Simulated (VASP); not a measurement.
# Sr2Ir (Fm-3m) in VASP: notebook

The runs below take Sr2Ir through single point, with PBEsol.

Program: VASP 6.6.1. These are calculated values, not measurements. Logs are shortened: lines on timing, memory, paths and dates and some standing lists are left out, and cuts for length are marked.

### 1 The structure

Symmetry: Fm-3m, No. 225, cubic system. The conventional cell has a = 7.026 Å, b = 7.026 Å, c = 7.026 Å, α = 90.00°, β = 90.00°, γ = 90.00°. Around Sr (site symmetry -43m) lie 4 Ir at 3.04 Å. Around Ir (site symmetry m-3m) lie 8 Sr at 3.04 Å.

The cell comes from a database or a generator and needn't be the stable form of this composition.

### 2 Single point, PBEsol

Input file INCAR:

```
SYSTEM = Sr2Ir
PREC     = Accurate       ! precision mode
ENCUT    = 520            ! plane-wave cutoff, eV
EDIFF    = 1E-7           ! SCF threshold, eV
ISMEAR   = 1              ! smearing method
SIGMA    = 0.1            ! smearing width, eV
LREAL    = .FALSE.        ! projectors in reciprocal space
LASPH    = .TRUE.         ! aspherical terms in the spheres
NELM     = 60             ! most SCF steps
ALGO     = Normal         ! electronic algorithm
ISIF     = 2              ! what is computed and relaxed
LWAVE    = .FALSE.        ! write WAVECAR
LCHARG   = .TRUE.         ! write CHGCAR
GGA      = PS             ! functional
LELF     = .TRUE.         ! ELF
LVHAR    = .TRUE.       
NBANDS   = 22             ! bands
```

Input file KPOINTS:

```
Automatic mesh
0
G
  6 6 6
  0 0 0
```

Input file POSCAR:

```
Sr2Ir
1.0
    0.0000000000      3.5132125906      3.5132125906
    3.5132125906      0.0000000000      3.5132125906
    3.5132125906      3.5132125906      0.0000000000
Sr Ir
2 1
Direct
    0.7500000000      0.7500000000      0.7500000000
    0.2500000000      0.2500000000      0.2500000000
    0.0000000000      0.0000000000      0.0000000000
```

Potentials or basis: VASP PAW PBE potentials, release 64 (Sr_sv, Ir).

Command:

```sh
cat potpaw_PBE.64/Sr_sv/POTCAR potpaw_PBE.64/Ir/POTCAR > POTCAR
mpirun -np 1 vasp_std > vasp.out
```

OUTCAR:

```text
SYSTEM = Sr2Ir
   PREC = Accurate
   ENCUT = 520
   EDIFF = 1E-7
   ISMEAR = 1
   LREAL = .FALSE.
   LASPH = .TRUE.
   NELM = 60
   ISIF = 2
   GGA = PS

 ion  position               nearest neighbor table
   1  0.750  0.750  0.750-   3 3.04   3 3.04   3 3.04   3 3.04   2 3.51   2 3.51   2 3.51   2 3.51
                             2 3.51   2 3.51
   2  0.250  0.250  0.250-   3 3.04   3 3.04   3 3.04   3 3.04   1 3.51   1 3.51   1 3.51   1 3.51
                             1 3.51   1 3.51
   3  0.000  0.000  0.000-   1 3.04   1 3.04   1 3.04   2 3.04   2 3.04   2 3.04   2 3.04   1 3.04

  LATTYP: Found a face centered cubic cell.
 ALAT       =     7.0264251812

  Lattice vectors:

 A1 = (   0.0000000000,   3.5132125906,   3.5132125906)
 A2 = (   3.5132125906,   0.0000000000,   3.5132125906)
 A3 = (   3.5132125906,   3.5132125906,   0.0000000000)

Analysis of symmetry for initial positions (statically):
=====================================================================
 Subroutine PRICEL returns:
 Original cell was already a primitive cell.

 Routine SETGRP: Setting up the symmetry group for a
 face centered cubic supercell.

 Subroutine GETGRP returns: Found 48 space group operations
 (whereof 48 operations were pure point group operations)
 out of a pool of 48 trial point group operations.

The static configuration has the point symmetry O_h .

Analysis of symmetry for dynamics (positions and initial velocities):
=====================================================================
 Subroutine PRICEL returns:
 Original cell was already a primitive cell.

 Routine SETGRP: Setting up the symmetry group for a
 face centered cubic supercell.

 Subroutine GETGRP returns: Found 48 space group operations
 (whereof 48 operations were pure point group operations)
 out of a pool of 48 trial point group operations.

The dynamic configuration has the point symmetry O_h .

 Subroutine INISYM returns: Found 48 space group operations
 (whereof 48 operations are pure point group operations),
 and found     1 'primitive' translations

----------------------------------------------------------------------------------------

                                     Primitive cell

  volume of cell :      86.7248

  direct lattice vectors                    reciprocal lattice vectors
     0.000000000  3.513212591  3.513212591    -0.142319882  0.142319882  0.142319882
     3.513212591  0.000000000  3.513212591     0.142319882 -0.142319882  0.142319882
     3.513212591  3.513212591  0.000000000     0.142319882  0.142319882 -0.142319882

  length of vectors
     4.968432893  4.968432893  4.968432893     0.246505266  0.246505266  0.246505266

  position of ions in fractional coordinates (direct lattice)
     0.750000000  0.750000000  0.750000000
     0.250000000  0.250000000  0.250000000
     0.000000000  0.000000000  0.000000000

  ion indices of the primitive-cell ions
   primitive index   ion index
                 1           1
                 2           2
                 3           3

----------------------------------------------------------------------------------------

 KPOINTS: Automatic mesh

Automatic generation of k-mesh.
 Grid dimensions read from file:
 generate k-points for:    6    6    6

 Generating k-lattice:

  Cartesian coordinates                     Fractional coordinates (reciprocal lattice)
    -0.023719980  0.023719980  0.023719980     0.166666667  0.000000000  0.000000000
     0.023719980 -0.023719980  0.023719980     0.000000000  0.166666667  0.000000000
     0.023719980  0.023719980 -0.023719980     0.000000000  0.000000000  0.166666667

  Length of vectors
     0.041084211  0.041084211  0.041084211

  Shift w.r.t. Gamma in fractional coordinates (k-lattice)
     0.000000000  0.000000000  0.000000000

 Subroutine IBZKPT returns following result:
 ===========================================

 Found     16 irreducible k-points:

 Following reciprocal coordinates:
            Coordinates               Weight
  0.000000  0.000000  0.000000      1.000000
  0.166667  0.000000  0.000000      8.000000
  0.333333  0.000000  0.000000      8.000000
  0.500000  0.000000  0.000000      4.000000
  0.166667  0.166667  0.000000      6.000000
  0.333333  0.166667  0.000000     24.000000
[... 8 lines left out ...]
 -0.333333  0.333333  0.166667     24.000000
 -0.333333  0.500000  0.166667     12.000000
   k-points           NKPTS =     16   k-points in BZ     NKDIM =     16   number of bands    NBANDS=     22
   number of dos      NEDOS =    301   number of ions     NIONS =      3
   total plane-waves  NPLWV =  64000
   dimension x,y,z NGX =    40 NGY =   40 NGZ =   40
   dimension x,y,z NGXF=    80 NGYF=   80 NGZF=   80
   ions per type =               2   1
   NGX,Y,Z   is equivalent  to a cutoff of  13.38, 13.38, 13.38 a.u.
   NGXF,Y,Z  is equivalent  to a cutoff of  26.77, 26.77, 26.77 a.u.
 SYSTEM =  Sr2Ir
   PREC   = accura    normal or accurate (medium, high low for compatibility)
   ISTART =      0    job   : 0-new  1-cont  2-samecut
   ICHARG =      2    charge: 1-file 2-atom 10-const
   ISPIN  =      1    spin polarized calculation?
   LNONCOLLINEAR =      F non collinear calculations
   LSORBIT =      F    spin-orbit coupling
   LASPH  =      T    aspherical Exc in radial PAW
   ENCUT  =  520.0 eV  38.22 Ry    6.18 a.u.   9.24  9.24  9.24*2*pi/ulx,y,z
   NELM   =     60;   NELMIN=  2; NELMDL= -5     # of ELM steps
   EDIFF  = 0.1E-06   stopping-criterion for ELM
   LREAL  =      F    real-space projection
   EDIFFG = 0.1E-05   stopping-criterion for IOM
   NSW    =      0    number of steps for IOM
   IBRION =     -1    ionic relax: 0-MD 1-quasi-New 2-CG
   NFREE  =      0    steps in history (QN), initial steepest desc. (CG)
   ISIF   =      2    stress and relaxation
   ISYM   =      2    0-nonsym 1-usesym 2-fastsym
   POTIM  = 0.5000    time-step for ionic-motion
   TEBEG  =    0.0;   TEEND  =   0.0 temperature during run
   PSTRESS=    0.0 pullay stress
   NELECT =      29.0000    total number of electrons
   NUPDOWN=      -1.0000    fix difference up-down
   EMIN   =  10.00;   EMAX   =-10.00  energy-range for DOS
   EFERMI =   0.00;   METHOD = LEGACY
   ISMEAR =     1;   SIGMA  =   0.10  broadening in eV -4-tet -1-fermi 0-gaus
   EFERMI_NEDOS =   21; number of points for ismear=-14 and -15
   IALGO  =     38    algorithm
   IMIX   =      4    mixing-type and parameters
     AMIX     =   0.40;   BMIX     =  1.00
     AMIX_MAG =   1.60;   BMIX_MAG =  1.00
  volume/ion in A,a.u.               =      28.91       195.08
  Fermi-wavevector in a.u.,A,eV,Ry     =   1.136300  2.147296 17.567544  1.291178
  Thomas-Fermi vector in A             =   2.273005
   LORBIT       =      0    0 simple, 1 ext, 2 COOP (PROOUT), +10 PAW based schemes
   GGA     = PS    functional components
   LHFCALC =     F    Hartree Fock is set to
   AEXX    =    0.0000 exact exchange contribution
   IVDW    =     0    specifies the selected vdW correction
   LEPSILON=     F    determine dielectric tensor
   LRPA    =     F    only Hartree local field effects (RPA)
 non-spin polarized calculation
 Methfessel and Paxton  Order N= 1 SIGMA  =   0.10
  energy-cutoff  :      520.00
  volume of cell :       86.72
 maximum number of plane-waves:      2357
 NGX is ok and might be reduce to    40
   NGX = 19   NGY = 19   NGZ = 19

 number of electron      29.0000002 magnetization

 Free energy of the ion-electron system (eV)
  ---------------------------------------------------
  ext. energy  EPLUGINS =         0.00000000
  ---------------------------------------------------
  free energy    TOTEN  =       -13.52713852 eV

  energy without entropy =      -13.52617586  energy(sigma->0) =      -13.52681763

 E-fermi :   3.1598     XC(G=0):  -9.6400

 val. band max:        3.0481872899   @ k =   0.3333   0.1667   0.0000
 cond. band min:       3.1725909498   @ k =   0.1667   0.1667   0.0000
 fundamental gap:      0.1244036599
 Fermi energy:         3.1598473127

 k-point     1 :       0.0000    0.0000    0.0000
  band No.  band energies     occupation
      1     -31.6554      2.00000
      2     -31.4790      2.00000
      3     -13.9779      2.00000
      4     -13.9779      2.00000
      5     -13.9779      2.00000
      6     -13.4455      2.00000
[... 14 lines left out ...]
     21      10.6703      0.00000
     22      10.6703      0.00000

 k-point     2 :       0.1667    0.0000    0.0000
  band No.  band energies     occupation
      1     -31.6429      2.00000
      2     -31.4906      2.00000
      3     -13.9471      2.00000
      4     -13.9456      2.00000
      5     -13.9456      2.00000
      6     -13.5070      2.00000
[... 14 lines left out ...]
     21       9.2541      0.00000
     22       9.8753      0.00000

 k-point     3 :       0.3333    0.0000    0.0000
  band No.  band energies     occupation
      1     -31.6095      2.00000
      2     -31.5221      2.00000
      3     -13.8716      2.00000
      4     -13.8556      2.00000
      5     -13.8556      2.00000
      6     -13.6407      2.00000
[... 14 lines left out ...]
     21       8.5340      0.00000
     22       8.5340      0.00000

 k-point     4 :       0.5000    0.0000    0.0000
  band No.  band energies     occupation
      1     -31.5665      2.00000
      2     -31.5643      2.00000
      3     -13.7905      2.00000
      4     -13.7495      2.00000
      5     -13.7375      2.00000
      6     -13.7375      2.00000
[... 14 lines left out ...]
     21       7.5026      0.00000
     22       7.5026      0.00000

 k-point     5 :       0.1667    0.1667    0.0000
  band No.  band energies     occupation
      1     -31.6397      2.00000
      2     -31.4934      2.00000
      3     -13.9952      2.00000
      4     -13.9952      2.00000
      5     -13.8211      2.00000
      6     -13.6475      2.00000
[... 217 lines left out ...]
 k-point    14 :       0.5000    0.3333    0.1667
  band No.  band energies     occupation
      1     -31.5937      2.00000
      2     -31.5362      2.00000
      3     -14.0653      2.00000
      4     -13.9907      2.00000
      5     -13.8740      2.00000
      6     -13.5855      2.00000
[... 14 lines left out ...]
     21       7.7481      0.00000
     22       8.3621      0.00000

 k-point    15 :      -0.3333    0.3333    0.1667
  band No.  band energies     occupation
      1     -31.5649      2.00000
      2     -31.5643      2.00000
      3     -14.0919      2.00000
      4     -14.0561      2.00000
      5     -13.7368      2.00000
      6     -13.7301      2.00000
[... 14 lines left out ...]
     21       7.7415      0.00000
     22       8.5036      0.00000

 k-point    16 :      -0.3333    0.5000    0.1667
  band No.  band energies     occupation
      1     -31.5782      2.00000
      2     -31.5503      2.00000
      3     -14.1674      2.00000
      4     -14.0814      2.00000
      5     -13.8913      2.00000
      6     -13.5661      2.00000
[... 14 lines left out ...]
     21       7.9487      0.00000
     22       8.1250      0.00000

------------------------ aborting loop because EDIFF is reached ----------------------------------------

  FORCE on cell =-STRESS in cart. coord.  units (eV):
  Direction    XX          YY          ZZ          XY          YZ          ZX
  --------------------------------------------------------------------------------------
  -------------------------------------------------------------------------------------
  Total        1.2075465      1.2075465      1.2075465      0.0000000      0.0000000      0.0000000
  in kB       22.3085406     22.3085406     22.3085406      0.0000000      0.0000000      0.0000000
  external PRESSURE =      22.3085406 kB  Pullay stress =       0.0000000 kB

 VOLUME and BASIS-vectors are now :
 -----------------------------------------------------------------------------
  energy-cutoff  :      520.00
  volume of cell :       86.72
      direct lattice vectors                 reciprocal lattice vectors
     0.000000000  3.513212591  3.513212591    -0.142319882  0.142319882  0.142319882
     3.513212591  0.000000000  3.513212591     0.142319882 -0.142319882  0.142319882
     3.513212591  3.513212591  0.000000000     0.142319882  0.142319882 -0.142319882

 POSITION                                       TOTAL-FORCE (eV/Angst)
 -----------------------------------------------------------------------------------
      5.26982      5.26982      5.26982        -0.000000     -0.000000     -0.000000
      1.75661      1.75661      1.75661         0.000000      0.000000      0.000000
      0.00000      0.00000      0.00000        -0.000000     -0.000000      0.000000
 -----------------------------------------------------------------------------------
    total drift:                               -0.000000     -0.000000      0.000000

  FREE ENERGIE OF THE ION-ELECTRON SYSTEM (eV)
  ---------------------------------------------------
  free  energy   TOTEN  =       -13.5271385153 eV

  energy  without entropy=      -13.5261758607  energy(sigma->0) =      -13.52681763
```

Wall time 37 s (1 thread of Intel Xeon Platinum 8559C (Emerald Rapids), shared host); peak memory 0.24 GiB.

Results:

```yaml
Free_energy: -13.5271 eV
Pressure: 2.2 GPa
Band_gap_on_the_k_mesh: none (metal or under the smearing width)
```

Caveat: the PAW data sets were made with another functional, which shifts forces and pressure a little. The run has no spin-orbit coupling, so splittings on Ir are missing.

[end of part 1 of 2]
